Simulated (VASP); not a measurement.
# Which magnetic order does Sr3Ru2O7 take?, part 2 of 3

Is Sr3Ru2O7 a ferromagnet or an antiferromagnet at this level? The start is a cell from a database of measured crystal structures.

VASP 6.6.1, plane waves and PAW; the level of theory is named at each step.

Still holding for the runs below: The magnetic state follows from one typed start and may not be the lowest.

So far: The structure; Magnetic order, 12 atoms, start order ferro.

## Step 2: Magnetic order, 12 atoms, start order ferro (continued)

Level of this step: PBE, DFT+U (Ru d 2 eV), spin-polarised, from parallel moments; plane waves and PAW (Sr_sv, Ru_pv, O) (VASP).

Spin density in the ac plane of the conventional cell at fractional y = 0.000, with atoms of Sr and Ru and O within 0.2 Å of it.

Values in units of 1e-1 e/Å³, 24 rows by 14 columns, each cell a mean:
```
 0.4  0.6  0.3  0.1  0.0  0.0  0.1  0.1  0.0  0.0  0.0  0.1  0.4  0.5
 2.7  3.1  1.8  0.4  0.0  0.1  0.9  1.5  0.5  0.0  0.1  0.8  2.5  3.1
 8.0  6.1  2.1  0.3  0.0  0.0  1.3  2.4  0.6 -0.1  0.1  0.7  3.7  7.3
-0.1  0.4  0.4  0.1  0.0  0.0  0.1  0.2  0.1  0.0  0.0  0.2  0.5  0.2
 0.2  0.4  0.2  0.1  0.0  0.0  0.0  0.0  0.0  0.0  0.0  0.1  0.3  0.4
-0.1  0.0  0.0  0.0  0.0  0.0  0.0  0.0  0.0  0.0  0.0  0.0  0.0 -0.1
 0.0  0.0  0.0  0.0  0.0  0.0  0.0  0.0  0.0  0.0  0.0  0.0  0.0  0.0
 0.0  0.0  0.0  0.0  0.0  0.0  0.0  0.0  0.0  0.0  0.0  0.0  0.0  0.0
 0.0  0.0  0.0  0.0  0.1  0.2  0.3  0.4  0.3  0.1  0.0  0.0  0.0  0.0
 0.0  0.0  0.0  0.1  0.4  1.3  2.8  3.2  2.3  0.8  0.2  0.1  0.0  0.0
 0.0  0.0  0.0  0.0  0.1  0.3  0.7  0.9  0.6  0.2  0.1  0.0  0.0  0.0
 0.1  0.0  0.0  0.0  0.0  0.0  0.0  0.0  0.0  0.0  0.0  0.0  0.0  0.1
 0.0  0.0  0.0  0.0  0.0  0.0  0.1  0.1  0.1  0.0  0.0  0.0  0.0  0.0
 0.0  0.0  0.0  0.1  0.2  0.6  1.3  1.6  1.0  0.4  0.1  0.0  0.0  0.0
 0.0  0.0  0.0  0.1  0.3  1.2  2.5  2.7  2.0  0.7  0.2  0.1  0.0  0.0
 0.0  0.0  0.0  0.0  0.0  0.1  0.2  0.2  0.1  0.1  0.0  0.0  0.0  0.0
 0.0  0.0  0.0  0.0  0.0  0.0  0.0  0.0  0.0  0.0  0.0  0.0  0.0  0.0
 0.0  0.0  0.0  0.0  0.0  0.0  0.0  0.0  0.0  0.0  0.0  0.0  0.0  0.0
-0.1  0.1  0.1  0.0  0.0  0.0  0.0  0.0  0.0  0.0  0.0  0.1  0.1  0.0
 0.1  0.3  0.2  0.0  0.0  0.0  0.0  0.0  0.0  0.0  0.0  0.1  0.3  0.3
 0.4  1.1  0.9  0.3  0.0  0.1  0.3  0.4  0.2  0.0  0.1  0.5  1.1  0.8
 9.3  6.8  2.2  0.2  0.0  0.0  1.5  2.8  0.7 -0.1  0.1  0.7  4.0  8.3
 1.1  1.8  1.2  0.3  0.0  0.1  0.6  0.9  0.4  0.0  0.1  0.6  1.6  1.5
 1.0  1.1  0.5  0.1  0.0  0.0  0.0  0.0  0.0  0.0  0.1  0.2  0.8  1.2
```
Columns run along a (3.9 Å), rows up along c (20.6 Å), edges of the conventional cell, whose origin can differ from the input's. Atoms in or near the plane, at fractional coordinates: Sr at (0.00, 0.50), Sr at (0.00, 0.31), Sr at (0.00, 0.69), Ru at (0.00, 0.10), Ru at (0.00, 0.90), O at (0.00, 0.00), O at (0.00, 0.20), O at (0.00, 0.80), O at (0.50, 0.60), O at (0.50, 0.10), O at (0.50, 0.40), O at (0.50, 0.90).

Valence density in the ac plane of the conventional cell at fractional y = 0.000, with atoms of Sr and Ru and O within 0.2 Å of it. It is the smooth field of the valence electrons, not physical close to the nuclei.

Ten even steps from '_' (0.0 e/Å³) to '@' (7.3 e/Å³), each cell a mean:
```
==--..__________________..--
==--..____..::--::..__..::==
@@##--....--**##==::__..++%%
....______________________..
%%++::________________..--##
....______________________..
....____________________....
==--::..______________..--==
....______________________..
________..--##%%++::________
____________......__________
----::________________..::--
--::..________________..::::
__________..::--::__________
__________--**##++..________
::....__________________..::
==--::..______________..--==
..________________________..
--::____________________..::
##==..__________________::**
::..____________________..::
@@%%==....--##%%++::..::++@@
--::..______......______..::
**==..__________________::++
```
Columns run along a (3.9 Å), rows up along c (20.6 Å), edges of the conventional cell, whose origin can differ from the input's. Atoms in or near the plane, at fractional coordinates: Sr at (0.00, 0.50), Sr at (0.00, 0.31), Sr at (0.00, 0.69), Ru at (0.00, 0.10), Ru at (0.00, 0.90), O at (0.00, 0.00), O at (0.00, 0.20), O at (0.00, 0.80), O at (0.50, 0.60), O at (0.50, 0.10), O at (0.50, 0.40), O at (0.50, 0.90).

The largest moment at the end is 1.42 μB, and the moments of the cell sum to 4.04 μB.

## Step 3: Magnetic order, 12 atoms, start order antiferro

This step: PBE, DFT+U (Ru d 2 eV), spin-polarised, from moments of both signs; plane waves and PAW (Sr_sv, Ru_pv, O) (VASP 6.6.1).

Input file INCAR:

```
SYSTEM = Sr3Ru2O7
PREC = Normal
ENCUT = 480
EDIFF = 1E-06
NELM = 150
ISMEAR = -1
SIGMA = 0.02
LREAL = .FALSE.
ALGO = Normal
GGA = PE
NBANDS = 61
ISPIN = 2
MAGMOM = 0 0 0 2 -2 0 0 0 0 0 0 0
LDAU = .TRUE.
LDAUTYPE = 2
LDAUL = -1 2 -1
LDAUU = 0 2 0
LDAUJ = 0 0 0
LDAUPRINT = 1
LASPH = .TRUE.
LMAXMIX = 4
LORBIT = 11
LWAVE = .FALSE.
LCHARG = .TRUE.
KPAR = 4
AMIX = 0.2
BMIX = 1E-04
AMIX_MAG = 0.8
BMIX_MAG = 1E-04
```

Input file POSCAR:

```
Sr3Ru2O7
1.0
   -1.9451500000      1.9451500000     10.2759950000
    1.9451500000     -1.9451500000     10.2759950000
    1.9451500000      1.9451500000    -10.2759950000
Sr Ru O
3 2 7
Direct
    0.5000000000      0.5000000000      0.0000000000
    0.3144000000      0.3144000000      0.0000000000
    0.6856000000      0.6856000000      0.0000000000
    0.0972000000      0.0972000000      0.0000000000
    0.9028000000      0.9028000000      0.0000000000
    0.0000000000      0.0000000000      0.0000000000
    0.1952000000      0.1952000000      0.0000000000
    0.8048000000      0.8048000000      0.0000000000
    0.5961000000      0.0961000000      0.5000000000
    0.0961000000      0.5961000000      0.5000000000
    0.4039000000      0.9039000000      0.5000000000
    0.9039000000      0.4039000000      0.5000000000
```

Input file KPOINTS:

```
Automatic mesh
0
Gamma
10 10 10
0 0 0
```

PAW data sets: Sr_sv, Ru_pv and O (PBE family, release 64).

On the command line:

```
$ mpirun -np 4 vasp_std
```

Log:

```text
[... set-up lines as in an earlier step ...]
 entering main loop
       N       E                     dE             d eps       ncg     rms          rms(c)
DAV:   1     0.850790127630E+03    0.85079E+03   -0.54184E+04 25064   0.155E+03
DAV:   2    -0.254977035897E+02   -0.87629E+03   -0.84598E+03 28214   0.419E+02
DAV:   3    -0.913186958253E+02   -0.65821E+02   -0.65254E+02 36162   0.109E+02
DAV:   4    -0.930142790189E+02   -0.16956E+01   -0.16913E+01 34528   0.152E+01
DAV:   5    -0.930693956906E+02   -0.55117E-01   -0.55097E-01 35444   0.216E+00    0.614E+01
DAV:   6    -0.781343818894E+02    0.14935E+02   -0.33267E+01 28345   0.289E+01    0.393E+01
DAV:   7    -0.776138495486E+02    0.52053E+00   -0.12707E+01 28974   0.157E+01    0.309E+01
DAV:   8    -0.775580747954E+02    0.55775E-01   -0.14531E+00 30383   0.723E+00    0.189E+01
DAV:   9    -0.777702264721E+02   -0.21215E+00   -0.60725E-01 30870   0.633E+00    0.112E+01
DAV:  10    -0.775905169759E+02    0.17971E+00   -0.39571E-01 30783   0.472E+00    0.275E+00
DAV:  11    -0.775915381540E+02   -0.10212E-02   -0.10176E-01 28320   0.134E+00    0.127E+00
DAV:  12    -0.775919417618E+02   -0.40361E-03   -0.31177E-03 36331   0.233E-01    0.100E+00
DAV:  13    -0.775915717890E+02    0.36997E-03   -0.41330E-03 36056   0.442E-01    0.344E-01
DAV:  14    -0.775918037692E+02   -0.23198E-03   -0.84042E-04 32901   0.133E-01    0.943E-02
DAV:  15    -0.775917827579E+02    0.21011E-04   -0.10113E-04 31528   0.615E-02    0.404E-02
DAV:  16    -0.775917752371E+02    0.75208E-05   -0.35228E-05 33106   0.290E-02    0.275E-02
DAV:  17    -0.775917738927E+02    0.13444E-05   -0.50937E-06 29760   0.123E-02    0.138E-02
DAV:  18    -0.775917734001E+02    0.49258E-06   -0.22370E-06 20796   0.750E-03
   1 F= -.77591773E+02 E0= -.77589974E+02  d E =-.359844E-02  mag=     0.0000
```

Elapsed: 16 min, on 4 MPI ranks of AMD EPYC 9R45, shared host; peak memory 6.1 GiB; 57 min of CPU time.

OUTCAR, selected parts (step 3):

```text
The static configuration has the point symmetry D_4h.

 Found    102 irreducible k-points:

   NELECT =     100.0000    total number of electrons

atom =   4  type =  2  l = 2

 onsite density matrix

spin component  1

  0.9308  0.0000  0.0000  0.0000  0.0000
  0.0000  0.9168 -0.0000 -0.0000  0.0000
  0.0000 -0.0000  0.4300  0.0000 -0.0000
  0.0000 -0.0000  0.0000  0.9168 -0.0000
  0.0000  0.0000 -0.0000 -0.0000  0.4075

spin component  2

  0.4268 -0.0000  0.0000  0.0000 -0.0000
 -0.0000  0.5140  0.0000  0.0000 -0.0000
  0.0000  0.0000  0.3952  0.0000 -0.0000
  0.0000  0.0000  0.0000  0.5140  0.0000
 -0.0000 -0.0000 -0.0000  0.0000  0.3870

 occupancies and eigenvectors

  o =  0.3870  v =  0.0000  0.0000  0.0000  0.0000  0.0000  0.0000  0.0000 -0.0000  0.0000 -1.0000      0.0000  0.0000  0.0000  0.0000  0.0000  0.0000  0.0000  0.0000  0.0000  0.0000
  o =  0.3952  v =  0.0000  0.0000  0.0000  0.0000  0.0000  0.0000  0.0000  1.0000 -0.0000 -0.0000      0.0000  0.0000  0.0000  0.0000  0.0000  0.0000  0.0000  0.0000  0.0000  0.0000
  o =  0.4075  v =  0.0000  0.0000 -0.0000 -0.0000 -1.0000  0.0000  0.0000  0.0000  0.0000  0.0000      0.0000  0.0000  0.0000  0.0000  0.0000  0.0000  0.0000  0.0000  0.0000  0.0000
  o =  0.4268  v =  0.0000  0.0000  0.0000  0.0000  0.0000  1.0000  0.0000  0.0000  0.0000  0.0000      0.0000  0.0000  0.0000  0.0000  0.0000  0.0000  0.0000  0.0000  0.0000  0.0000
  o =  0.4300  v =  0.0000  0.0000  1.0000 -0.0000 -0.0000  0.0000  0.0000  0.0000  0.0000  0.0000      0.0000  0.0000  0.0000  0.0000  0.0000  0.0000  0.0000  0.0000  0.0000  0.0000
  o =  0.5140  v =  0.0000  0.0000  0.0000  0.0000  0.0000  0.0000  0.2619 -0.0000 -0.9651  0.0000      0.0000  0.0000  0.0000  0.0000  0.0000  0.0000  0.0000  0.0000  0.0000  0.0000
  o =  0.5140  v =  0.0000  0.0000  0.0000  0.0000  0.0000  0.0000 -0.9651  0.0000 -0.2619 -0.0000      0.0000  0.0000  0.0000  0.0000  0.0000  0.0000  0.0000  0.0000  0.0000  0.0000
  o =  0.9168  v =  0.0000 -0.1438 -0.0000  0.9896 -0.0000  0.0000  0.0000  0.0000  0.0000  0.0000      0.0000  0.0000  0.0000  0.0000  0.0000  0.0000  0.0000  0.0000  0.0000  0.0000
  o =  0.9168  v =  0.0000 -0.9896 -0.0000 -0.1438 -0.0000  0.0000  0.0000  0.0000  0.0000  0.0000      0.0000  0.0000  0.0000  0.0000  0.0000  0.0000  0.0000  0.0000  0.0000  0.0000
  o =  0.9308  v =  1.0000  0.0000  0.0000  0.0000  0.0000  0.0000  0.0000  0.0000  0.0000  0.0000      0.0000  0.0000  0.0000  0.0000  0.0000  0.0000  0.0000  0.0000  0.0000  0.0000

atom =   5  type =  2  l = 2

 onsite density matrix

spin component  1

  0.4268 -0.0000  0.0000 -0.0000 -0.0000
 -0.0000  0.5140 -0.0000  0.0000 -0.0000
  0.0000 -0.0000  0.3952  0.0000  0.0000
 -0.0000  0.0000  0.0000  0.5140  0.0000
 -0.0000 -0.0000  0.0000  0.0000  0.3870

spin component  2

  0.9308  0.0000  0.0000 -0.0000  0.0000
  0.0000  0.9168  0.0000 -0.0000  0.0000
  0.0000  0.0000  0.4300 -0.0000  0.0000
 -0.0000 -0.0000 -0.0000  0.9168 -0.0000
  0.0000  0.0000  0.0000 -0.0000  0.4075

 occupancies and eigenvectors

  o =  0.3870  v =  0.0000  0.0000 -0.0000 -0.0000  1.0000  0.0000  0.0000  0.0000  0.0000  0.0000      0.0000  0.0000  0.0000  0.0000  0.0000  0.0000  0.0000  0.0000  0.0000  0.0000
  o =  0.3952  v =  0.0000 -0.0000  1.0000 -0.0000  0.0000  0.0000  0.0000  0.0000  0.0000  0.0000      0.0000  0.0000  0.0000  0.0000  0.0000  0.0000  0.0000  0.0000  0.0000  0.0000
  o =  0.4075  v =  0.0000  0.0000  0.0000  0.0000  0.0000  0.0000  0.0000  0.0000  0.0000 -1.0000      0.0000  0.0000  0.0000  0.0000  0.0000  0.0000  0.0000  0.0000  0.0000  0.0000
  o =  0.4268  v =  1.0000  0.0000  0.0000  0.0000  0.0000  0.0000  0.0000  0.0000  0.0000  0.0000      0.0000  0.0000  0.0000  0.0000  0.0000  0.0000  0.0000  0.0000  0.0000  0.0000
  o =  0.4300  v =  0.0000  0.0000  0.0000  0.0000  0.0000  0.0000 -0.0000 -1.0000 -0.0000 -0.0000      0.0000  0.0000  0.0000  0.0000  0.0000  0.0000  0.0000  0.0000  0.0000  0.0000
  o =  0.5140  v =  0.0000  0.9984  0.0000  0.0561 -0.0000  0.0000  0.0000  0.0000  0.0000  0.0000      0.0000  0.0000  0.0000  0.0000  0.0000  0.0000  0.0000  0.0000  0.0000  0.0000
  o =  0.5140  v =  0.0000  0.0561 -0.0000 -0.9984 -0.0000  0.0000  0.0000  0.0000  0.0000  0.0000      0.0000  0.0000  0.0000  0.0000  0.0000  0.0000  0.0000  0.0000  0.0000  0.0000
  o =  0.9168  v =  0.0000  0.0000  0.0000  0.0000  0.0000  0.0000 -0.1896 -0.0000  0.9819  0.0000      0.0000  0.0000  0.0000  0.0000  0.0000  0.0000  0.0000  0.0000  0.0000  0.0000
  o =  0.9168  v =  0.0000  0.0000  0.0000  0.0000  0.0000  0.0000 -0.9819  0.0000 -0.1896 -0.0000      0.0000  0.0000  0.0000  0.0000  0.0000  0.0000  0.0000  0.0000  0.0000  0.0000
  o =  0.9308  v =  0.0000  0.0000  0.0000  0.0000  0.0000  1.0000  0.0000  0.0000  0.0000  0.0000      0.0000  0.0000  0.0000  0.0000  0.0000  0.0000  0.0000  0.0000  0.0000  0.0000

 E-fermi :   5.5157

 spin component 1
 k-point     1 :       0.0000    0.0000    0.0000
  band No.  band energies     occupation
    ...
     48       3.5976      1.00000
     49       3.8950      1.00000
     50       3.8950      1.00000
     51       5.3921      0.99794
     52       5.3921      0.99794
     53       5.6094      0.00916
     54       6.3094      0.00000
     55       6.7703      0.00000
     56       8.5009      0.00000
     57       8.6913      0.00000
    ...

 k-point     2 :       0.1000   -0.0000    0.0000
  band No.  band energies     occupation
    ...
     48       3.8866      1.00000
     49       3.8895      1.00000
     50       4.0676      1.00000
     51       5.3796      0.99889
     52       5.3834      0.99867
     53       5.9958      0.00000
     54       6.6397      0.00000
     55       6.9818      0.00000
     56       8.6848      0.00000
     57       8.8370      0.00000
    ...

 k-point     3 :       0.2000   -0.0000    0.0000
  band No.  band energies     occupation
    ...
     48       3.8706      1.00000
     49       4.0709      1.00000
     50       4.8449      1.00000
     51       5.3512      0.99973
     52       5.4704      0.90582
     53       6.3745      0.00000
     54       7.0359      0.00000
     55       7.7700      0.00000
     56       9.2342      0.00000
     57       9.2586      0.00000
    ...

 k-point     4 :       0.3000   -0.0000    0.0000
  band No.  band energies     occupation
    ...
     46       3.3005      1.00000
     47       3.8490      1.00000
     48       4.0395      1.00000
     49       4.3972      1.00000
     50       5.3202      0.99994
     51       5.5897      0.02417
     52       5.7962      0.00000
     53       6.4943      0.00000
     54       7.2762      0.00000
     55       8.6107      0.00000
    ...

  Total        5.7285759      5.7285759      6.3327705      0.0000000      0.0000000      0.0000000
  in kB       59.0156484     59.0156484     65.2400461      0.0000000      0.0000000      0.0000000
  external PRESSURE =      61.0904476 kB  Pullay stress =       0.0000000 kB

 POSITION                                       TOTAL-FORCE (eV/Angst)
 -----------------------------------------------------------------------------------
      0.00000      0.00000     10.27599        -0.000000     -0.000000     -0.000000
      0.00000      0.00000      6.46155        -0.000000     -0.000000      0.034071
      0.00000      0.00000     14.09044        -0.000000     -0.000000     -0.034071
      0.00000      0.00000      1.99765         0.000000      0.000000      0.305394
      0.00000      0.00000     18.55434        -0.000000     -0.000000     -0.305394
      0.00000      0.00000      0.00000        -0.000000     -0.000000     -0.000000
      0.00000      0.00000      4.01175         0.000000      0.000000      0.446958
      0.00000      0.00000     16.54024        -0.000000     -0.000000     -0.446958
      0.00000      1.94515      1.97505        -0.000000      0.000000      0.049938
      1.94515      0.00000      1.97505         0.000000     -0.000000      0.049938
      1.94515      0.00000      8.30095         0.000000     -0.000000     -0.049938
      0.00000      1.94515      8.30095        -0.000000      0.000000     -0.049938
 -----------------------------------------------------------------------------------
    total drift:                               -0.000000     -0.000000      0.000000

  FREE ENERGIE OF THE ION-ELECTRON SYSTEM (eV)
  ---------------------------------------------------
  free  energy   TOTEN  =       -77.5917734001 eV

  energy  without entropy=      -77.5881749651  energy(sigma->0) =      -77.58997418

 total charge
# of ion       s       p       d       tot
------------------------------------------
    1        1.997   5.789   0.200   7.987
    2        2.003   5.797   0.228   8.028
    3        2.003   5.797   0.228   8.028
    4        0.352   6.385   5.784  12.521
    5        0.352   6.385   5.784  12.521
    6        1.558   3.478   0.000   5.036
    7        1.560   3.421   0.000   4.982
    8        1.560   3.421   0.000   4.982
    9        1.560   3.494   0.000   5.054
   10        1.560   3.494   0.000   5.054
   11        1.560   3.494   0.000   5.054
   12        1.560   3.494   0.000   5.054
--------------------------------------------------
tot         17.626  54.450  12.224  84.300

 magnetization (x)
# of ion       s       p       d       tot
------------------------------------------
    1        0.000   0.000   0.000   0.000
    2       -0.001  -0.003  -0.002  -0.005
    3        0.001   0.003   0.002   0.005
    4        0.002   0.006   1.363   1.372
    5       -0.002  -0.006  -1.363  -1.372
    6        0.000   0.000   0.000   0.000
    7        0.000   0.026   0.000   0.027
    8       -0.000  -0.026   0.000  -0.027
    9        0.002   0.175   0.000   0.178
   10        0.002   0.175   0.000   0.178
   11       -0.002  -0.175   0.000  -0.178
   12       -0.002  -0.175   0.000  -0.178
--------------------------------------------------
tot          0.000  -0.000   0.000   0.000

[... 8 parts as in an earlier step ...]

[... 4 further parts left out ...]
```

Numbers from this step:

```
free energy (TOTEN)     : -77.5918 eV
energy at zero smearing : -77.5900 eV
Fermi energy            : 5.516 eV
```

Spin moment in the PAW sphere by atom:

```tsv
atom	spin moment in the PAW sphere (μB)
Sr1	0.00
Sr2	-0.01
Sr3	0.01
Ru4	1.37
Ru5	-1.37
O6	0.00
O7	0.03
O8	-0.03
O9	0.18
O10	0.18
O11	-0.18
O12	-0.18
```

Force by atom:

```tsv
atom	x (eV/Å)	y (eV/Å)	z (eV/Å)	size
Sr1	0.000	0.000	0.000	0.000
Sr2	0.000	0.000	0.034	0.034
Sr3	0.000	0.000	-0.034	0.034
Ru4	0.000	0.000	0.305	0.305
Ru5	0.000	0.000	-0.305	0.305
O6	0.000	0.000	0.000	0.000
O7	0.000	0.000	0.447	0.447
O8	0.000	0.000	-0.447	0.447
O9	0.000	0.000	0.050	0.050
O10	0.000	0.000	0.050	0.050
O11	0.000	0.000	-0.050	0.050
O12	0.000	0.000	-0.050	0.050
```

Spin density in the ac plane of the conventional cell at fractional y = 0.000, with atoms of Sr and Ru and O within 0.2 Å of it.

Ten even steps from '0' (-7.52 × 1e-1 e/Å³) to '9' (8.74 × 1e-1 e/Å³), each cell a mean:
```
44444444444444
32344443444432
01344433444420
44444444444444
44444444444444
44444444444444
44444444444444
44444444444444
44444444444444
44444566654444
44444455444444
44444444444444
44444444444444
44444433344444
44444322344444
44444444444444
44444444444444
44444444444444
44444444444444
44444444444444
45544444444455
98544456544469
55544445444455
44444444444444
```
Columns run along a (3.9 Å), rows up along c (20.6 Å), edges of the conventional cell, whose origin can differ from the input's. Atoms in or near the plane, at fractional coordinates: Sr at (0.00, 0.50), Sr at (0.00, 0.31), Sr at (0.00, 0.69), Ru at (0.00, 0.10), Ru at (0.00, 0.90), O at (0.00, 0.00), O at (0.00, 0.20), O at (0.00, 0.80), O at (0.50, 0.60), O at (0.50, 0.10), O at (0.50, 0.40), O at (0.50, 0.90).

Valence density in the ac plane of the conventional cell at fractional y = 0.000, with atoms of Sr and Ru and O within 0.2 Å of it. It is the smooth field of the valence electrons, not physical close to the nuclei.

Ten even steps from '_' (0.0 e/Å³) to '@' (7.3 e/Å³), each cell a mean:
```
==--..__________________..--
==--..____..::--::..__..::==
@@##--....--**##==::__..++%%
....____________________....
%%++::________________..--##
....______________________..
....____________________....
==--::..______________..--==
....______________________..
________..--##%%++::________
____________......__________
----::________________..::--
--::..________________..::::
__________..::--::__________
__________--**##++..________
::....__________________..::
==--::..______________..--==
..________________________..
--::____________________..::
##==..__________________::**
::..____________________..::
@@%%==....--##%%++::..::++@@
--::..______......______..::
**==..__________________::++
```
Columns run along a (3.9 Å), rows up along c (20.6 Å), edges of the conventional cell, whose origin can differ from the input's. Atoms in or near the plane, at fractional coordinates: Sr at (0.00, 0.50), Sr at (0.00, 0.31), Sr at (0.00, 0.69), Ru at (0.00, 0.10), Ru at (0.00, 0.90), O at (0.00, 0.00), O at (0.00, 0.20), O at (0.00, 0.80), O at (0.50, 0.60), O at (0.50, 0.10), O at (0.50, 0.40), O at (0.50, 0.90).

The largest moment at the end is 1.37 μB, and the moments of the cell sum to 0.00 μB.

(Part 2 of 3 ends here.)

[Lines on the potential files, build, host, timing and source positions are cut from VASP's logs without a mark.]

[Logs are printed without paths, hosts, clocks, repeated set-up lines and the standing remarks that a program may print on its own settings, such as how far it seeks lower states.]

[Hosts, paths, dates, database ids (printed as entryN), source tags and the programs' standing remarks are cut or masked in the printed files.]

[Runs that stopped without an error message from VASP are left out.]

[In band tables of VASP the shares of atoms and orbitals are scaled to a sum of 1 inside the atoms' spheres.]
